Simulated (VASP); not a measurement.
# NbRu (Pm-3m) in VASP: a series of runs

The runs below take NbRu through single point, with r2SCAN.

Program: VASP 6.6.1. These are calculated values, not measurements. Logs are shortened: lines on timing, memory, paths and dates and some standing lists are left out, and cuts for length are marked.

## (1) The cell of the first run

It takes space group Pm-3m (No. 221, cubic). The conventional cell has a = 3.025 Å, b = 3.025 Å, c = 3.025 Å, α = 90.00°, β = 90.00°, γ = 90.00°. Within 3.5 Å of Nb (site symmetry m-3m) lie 8 Ru at 2.62 Å and 6 Nb at 3.02 Å. Ru (site symmetry m-3m) has 8 Nb at 2.62 Å and 6 Ru at 3.02 Å within 3.5 Å.

## (2) Single point, r2SCAN (strain -0.050 along x and y, -0.050 along z)

The input, POSCAR:

```
NbRu
1.0
    3.0248000000      0.0000000000      0.0000000000
    0.0000000000      3.0248000000      0.0000000000
    0.0000000000      0.0000000000      3.0248000000
Nb Ru
1 1
Direct
    0.0000000000      0.0000000000      0.0000000000
    0.5000000000      0.5000000000      0.5000000000
```

The input, INCAR.step1:

```
SYSTEM = NbRu
PREC = Accurate
ENCUT = 520
ISMEAR = 0
SIGMA = 0.15
LREAL = .FALSE.
LASPH = .TRUE.
NELM = 80
NBANDS = 20
GGA = PE
ALGO = Normal
EDIFF = 1E-4
LWAVE = .TRUE.
LCHARG = .FALSE.
```

The input, INCAR.step2:

```
SYSTEM = NbRu
PREC = Accurate
ENCUT = 520
EDIFF = 1E-7
ISMEAR = 0
SIGMA = 0.15
LREAL = .FALSE.
LASPH = .TRUE.
NELM = 80
ALGO = Normal
ISIF = 2
LWAVE = .FALSE.
LCHARG = .FALSE.
METAGGA = R2SCAN
LMIXTAU = .TRUE.
NBANDS = 20
ISTART = 1
```

The input, KPOINTS:

```
regular mesh
0
G
  16 16 16
  0 0 0
```

Potentials or basis: VASP PAW PBE potentials, release 64 (Nb_sv, Ru_pv).

On the command line:

```console
$ cat potpaw_PBE.64/Nb_sv/POTCAR potpaw_PBE.64/Ru_pv/POTCAR > POTCAR
$ cp INCAR.step1 INCAR
$ mpirun -np 1 vasp_std > vasp.out
$ cp INCAR.step2 INCAR
$ mpirun -np 1 vasp_std > vasp.out
```

OUTCAR:

```text
SYSTEM = NbRu
   PREC = Accurate
   ENCUT = 520
   EDIFF = 1E-7
   ISMEAR = 0
   LREAL = .FALSE.
   LASPH = .TRUE.
   NELM = 80
   ISIF = 2
   METAGGA = R2SCAN
   ISTART = 1

 ion  position               nearest neighbor table
   1  0.000  0.000  0.000-   2 2.62   2 2.62   2 2.62   2 2.62   2 2.62   2 2.62   2 2.62   2 2.62

   2  0.500  0.500  0.500-   1 2.62   1 2.62   1 2.62   1 2.62   1 2.62   1 2.62   1 2.62   1 2.62

  LATTYP: Found a simple cubic cell.
 ALAT       =     3.0248000000

  Lattice vectors:

 A1 = (   3.0248000000,   0.0000000000,   0.0000000000)
 A2 = (   0.0000000000,   3.0248000000,   0.0000000000)
 A3 = (   0.0000000000,   0.0000000000,   3.0248000000)

Analysis of symmetry for initial positions (statically):
=====================================================================
 Subroutine PRICEL returns:
 Original cell was already a primitive cell.

 Routine SETGRP: Setting up the symmetry group for a
 simple cubic supercell.

 Subroutine GETGRP returns: Found 48 space group operations
 (whereof 48 operations were pure point group operations)
 out of a pool of 48 trial point group operations.

The static configuration has the point symmetry O_h .

Analysis of symmetry for dynamics (positions and initial velocities):
=====================================================================
 Subroutine PRICEL returns:
 Original cell was already a primitive cell.

 Routine SETGRP: Setting up the symmetry group for a
 simple cubic supercell.

 Subroutine GETGRP returns: Found 48 space group operations
 (whereof 48 operations were pure point group operations)
 out of a pool of 48 trial point group operations.

The dynamic configuration has the point symmetry O_h .

 Subroutine INISYM returns: Found 48 space group operations
 (whereof 48 operations are pure point group operations),
 and found     1 'primitive' translations

----------------------------------------------------------------------------------------

                                     Primitive cell

  volume of cell :      27.6752

  direct lattice vectors                    reciprocal lattice vectors
     3.024800000  0.000000000  0.000000000     0.330600370  0.000000000  0.000000000
     0.000000000  3.024800000  0.000000000     0.000000000  0.330600370  0.000000000
     0.000000000  0.000000000  3.024800000     0.000000000  0.000000000  0.330600370

  length of vectors
     3.024800000  3.024800000  3.024800000     0.330600370  0.330600370  0.330600370

  position of ions in fractional coordinates (direct lattice)
     0.000000000  0.000000000  0.000000000
     0.500000000  0.500000000  0.500000000

  ion indices of the primitive-cell ions
   primitive index   ion index
                 1           1
                 2           2

----------------------------------------------------------------------------------------

 KPOINTS: regular mesh

Automatic generation of k-mesh.
 Grid dimensions read from file:
 generate k-points for:   16   16   16

 Generating k-lattice:

  Cartesian coordinates                     Fractional coordinates (reciprocal lattice)
     0.020662523  0.000000000  0.000000000     0.062500000  0.000000000  0.000000000
     0.000000000  0.020662523  0.000000000     0.000000000  0.062500000  0.000000000
     0.000000000  0.000000000  0.020662523     0.000000000  0.000000000  0.062500000

  Length of vectors
     0.020662523  0.020662523  0.020662523

  Shift w.r.t. Gamma in fractional coordinates (k-lattice)
     0.000000000  0.000000000  0.000000000

 Subroutine IBZKPT returns following result:
 ===========================================

 Found    165 irreducible k-points:

 Following reciprocal coordinates:
            Coordinates               Weight
  0.000000  0.000000  0.000000      1.000000
  0.062500  0.000000  0.000000      6.000000
  0.125000  0.000000  0.000000      6.000000
  0.187500  0.000000  0.000000      6.000000
  0.250000  0.000000  0.000000      6.000000
  0.312500  0.000000  0.000000      6.000000
[... 16 lines left out ...]
  0.437500  0.125000  0.000000     24.000000
  0.500000  0.125000  0.000000     12.000000
 [... further k-points ...]
   k-points           NKPTS =    165   k-points in BZ     NKDIM =    165   number of bands    NBANDS=     20
   number of dos      NEDOS =    301   number of ions     NIONS =      2
   total plane-waves  NPLWV =  13824
   dimension x,y,z NGX =    24 NGY =   24 NGZ =   24
   dimension x,y,z NGXF=    48 NGYF=   48 NGZF=   48
   ions per type =               1   1
   NGX,Y,Z   is equivalent  to a cutoff of  13.19, 13.19, 13.19 a.u.
   NGXF,Y,Z  is equivalent  to a cutoff of  26.38, 26.38, 26.38 a.u.
 SYSTEM =  NbRu
   PREC   = accura    normal or accurate (medium, high low for compatibility)
   ISTART =      1    job   : 0-new  1-cont  2-samecut
   ICHARG =      0    charge: 1-file 2-atom 10-const
   ISPIN  =      1    spin polarized calculation?
   LNONCOLLINEAR =      F non collinear calculations
   LSORBIT =      F    spin-orbit coupling
   LASPH  =      T    aspherical Exc in radial PAW
   ENCUT  =  520.0 eV  38.22 Ry    6.18 a.u.   5.62  5.62  5.62*2*pi/ulx,y,z
   NELM   =     80;   NELMIN=  2; NELMDL=  0     # of ELM steps
   EDIFF  = 0.1E-06   stopping-criterion for ELM
   LREAL  =      F    real-space projection
   EDIFFG = 0.1E-05   stopping-criterion for IOM
   NSW    =      0    number of steps for IOM
   IBRION =     -1    ionic relax: 0-MD 1-quasi-New 2-CG
   NFREE  =      0    steps in history (QN), initial steepest desc. (CG)
   ISIF   =      2    stress and relaxation
   ISYM   =      2    0-nonsym 1-usesym 2-fastsym
   POTIM  = 0.5000    time-step for ionic-motion
   TEBEG  =    0.0;   TEEND  =   0.0 temperature during run
   PSTRESS=    0.0 pullay stress
   NELECT =      27.0000    total number of electrons
   NUPDOWN=      -1.0000    fix difference up-down
   EMIN   =  10.00;   EMAX   =-10.00  energy-range for DOS
   EFERMI =   0.00;   METHOD = LEGACY
   ISMEAR =     0;   SIGMA  =   0.15  broadening in eV -4-tet -1-fermi 0-gaus
   EFERMI_NEDOS =   21; number of points for ismear=-14 and -15
   IALGO  =     38    algorithm
   IMIX   =      4    mixing-type and parameters
     AMIX     =   0.40;   BMIX     =  1.00
     AMIX_MAG =   1.60;   BMIX_MAG =  1.00
  volume/ion in A,a.u.               =      13.84        93.38
  Fermi-wavevector in a.u.,A,eV,Ry     =   1.623676  3.068303 35.869371  2.636324
  Thomas-Fermi vector in A             =   2.717087
   LORBIT       =      0    0 simple, 1 ext, 2 COOP (PROOUT), +10 PAW based schemes
   METAGGA = R2SCAN    functional components
   LHFCALC =     F    Hartree Fock is set to
   AEXX    =    0.0000 exact exchange contribution
   IVDW    =     0    specifies the selected vdW correction
   LEPSILON=     F    determine dielectric tensor
   LRPA    =     F    only Hartree local field effects (RPA)
 non-spin polarized calculation
 Gauss-broadening in eV      SIGMA  =   0.15
  energy-cutoff  :      520.00
  volume of cell :       27.68
 maximum number of plane-waves:       768
 NGX is ok and might be reduce to    24
   NGX = 11   NGY = 11   NGZ = 11

 number of electron      27.0000000 magnetization

 Free energy of the ion-electron system (eV)
  ---------------------------------------------------
  ext. energy  EPLUGINS =         0.00000000
  ---------------------------------------------------
  free energy    TOTEN  =       -50.23441228 eV

  energy without entropy =      -50.20538807  energy(sigma->0) =      -50.21990017

 E-fermi :  15.0325     XC(G=0): -15.2626

 val. band max:       15.0315580667   @ k =   0.1875   0.0625   0.0000
 cond. band min:      15.0390217614   @ k =   0.5000   0.3125   0.0625
 fundamental gap:      0.0074636947
 Fermi energy:        15.0324521838

 k-point     1 :       0.0000    0.0000    0.0000
  band No.  band energies     occupation
      1     -42.3426      2.00000
      2     -29.8428      2.00000
      3     -29.8428      2.00000
      4     -29.8428      2.00000
      5     -17.4255      2.00000
      6     -17.4255      2.00000
[... 12 lines left out ...]
     19      23.4471      0.00000
     20      24.8692      0.00000

 k-point     2 :       0.0625    0.0000    0.0000
  band No.  band energies     occupation
      1     -42.3408      2.00000
      2     -29.8488      2.00000
      3     -29.8415      2.00000
      4     -29.8415      2.00000
      5     -17.4544      2.00000
      6     -17.4257      2.00000
[... 12 lines left out ...]
     19      23.4469      0.00000
     20      24.6010      0.00000

 k-point     3 :       0.1250    0.0000    0.0000
  band No.  band energies     occupation
      1     -42.3356      2.00000
      2     -29.8658      2.00000
      3     -29.8379      2.00000
      4     -29.8379      2.00000
      5     -17.5359      2.00000
      6     -17.4265      2.00000
[... 12 lines left out ...]
     19      23.4458      0.00000
     20      23.8917      0.00000

 k-point     4 :       0.1875    0.0000    0.0000
  band No.  band energies     occupation
      1     -42.3279      2.00000
      2     -29.8910      2.00000
      3     -29.8324      2.00000
      4     -29.8324      2.00000
      5     -17.6564      2.00000
      6     -17.4276      2.00000
[... 12 lines left out ...]
     19      22.9357      0.00000
     20      23.4493      0.00000

 k-point     5 :       0.2500    0.0000    0.0000
  band No.  band energies     occupation
      1     -42.3188      2.00000
      2     -29.9206      2.00000
      3     -29.8259      2.00000
      4     -29.8259      2.00000
      5     -17.7959      2.00000
      6     -17.4289      2.00000
[... 12 lines left out ...]
     19      21.9431      0.00000
     20      23.4481      0.00000
[... 353 lines left out ...]
      6     -17.5150      2.00000
[... 12 lines left out ...]
     19      21.7576      0.00000
     20      23.4478      0.00000

 k-point    22 :       0.3750    0.1250    0.0000
  band No.  band energies     occupation
      1     -42.2915      2.00000
      2     -29.9809      2.00000
      3     -29.8469      2.00000
      4     -29.8106      2.00000
      5     -18.0221      2.00000
      6     -17.5123      2.00000
[... 12 lines left out ...]
     19      20.9584      0.00000
     20      23.4476      0.00000

 k-point    23 :       0.4375    0.1250    0.0000
  band No.  band energies     occupation
      1     -42.2859      2.00000
      2     -29.9980      2.00000
      3     -29.8452      2.00000
      4     -29.8071      2.00000
      5     -18.0934      2.00000
      6     -17.5105      2.00000
[... 12 lines left out ...]
     19      20.5114      0.00000
     20      23.4475      0.00000

 k-point    24 :       0.5000    0.1250    0.0000
  band No.  band energies     occupation
      1     -42.2839      2.00000
      2     -30.0040      2.00000
      3     -29.8446      2.00000
      4     -29.8058      2.00000
      5     -18.1182      2.00000
      6     -17.5099      2.00000
[... 12 lines left out ...]
     19      20.3846      0.00000
     20      23.4474      0.00000

 [... further k-points ...]

------------------------ aborting loop because EDIFF is reached ----------------------------------------

  FORCE on cell =-STRESS in cart. coord.  units (eV):
  Direction    XX          YY          ZZ          XY          YZ          ZX
  --------------------------------------------------------------------------------------
  -------------------------------------------------------------------------------------
  Total        7.4499586      7.4499586      7.4499586     -0.0000000      0.0000000     -0.0000000
  in kB      431.2950256    431.2950256    431.2950256     -0.0000000      0.0000000     -0.0000000
  external PRESSURE =     431.2950256 kB  Pullay stress =       0.0000000 kB

 VOLUME and BASIS-vectors are now :
 -----------------------------------------------------------------------------
  energy-cutoff  :      520.00
  volume of cell :       27.68
      direct lattice vectors                 reciprocal lattice vectors
     3.024800000  0.000000000  0.000000000     0.330600370  0.000000000  0.000000000
     0.000000000  3.024800000  0.000000000     0.000000000  0.330600370  0.000000000
     0.000000000  0.000000000  3.024800000     0.000000000  0.000000000  0.330600370

 POSITION                                       TOTAL-FORCE (eV/Angst)
 -----------------------------------------------------------------------------------
      0.00000      0.00000      0.00000         0.000000      0.000000      0.000000
      1.51240      1.51240      1.51240         0.000000      0.000000      0.000000
 -----------------------------------------------------------------------------------
    total drift:                                0.000000      0.000000     -0.000000

  FREE ENERGIE OF THE ION-ELECTRON SYSTEM (eV)
  ---------------------------------------------------
  free  energy   TOTEN  =       -50.2344122785 eV

  energy  without entropy=      -50.2053880699  energy(sigma->0) =      -50.21990017
```

Run time: 5.2 min. Hardware: 1 thread of AMD EPYC 7R13 (Zen 3), shared host; peak memory 0.19 GiB.

Results:

```yaml
Free_energy: -50.2344 eV
Pressure: 43.1 GPa
Band_gap_on_the_k_mesh: zero (an odd number of electrons rules out a gap without spin polarisation)
```

Levels at points of the mesh, in eV from the Fermi level:
| k point | band 10 | band 11 | band 12 | band 13 | band 14 | band 15 | band 16 | band 17 |
| --- | --- | --- | --- | --- | --- | --- | --- | --- |
| (0.00, 0.00, 0.00) | -7.36 | -2.98 | -2.98 | -2.98 | 1.01 | 1.01 | 4.26 | 4.26 |
| (0.50, 0.00, 0.00) | -4.68 | -3.20 | -2.88 | -2.88 | -1.78 | -0.40 | -0.40 | 1.53 |
| (0.50, 0.50, 0.00) | -5.10 | -5.10 | -0.24 | 0.23 | 1.45 | 1.45 | 1.62 | 4.05 |
| (0.50, 0.50, 0.50) | -4.25 | -3.59 | -3.59 | -3.59 | -0.13 | -0.13 | 4.25 | 4.25 |

Caveat: the cell differs from its parent crystal (strain -0.050 along x and y, -0.050 along z); the cell stands under pressure; the PAW data sets were made with another functional, which shifts forces and pressure a little.

(Continued in part 2 of 2.)
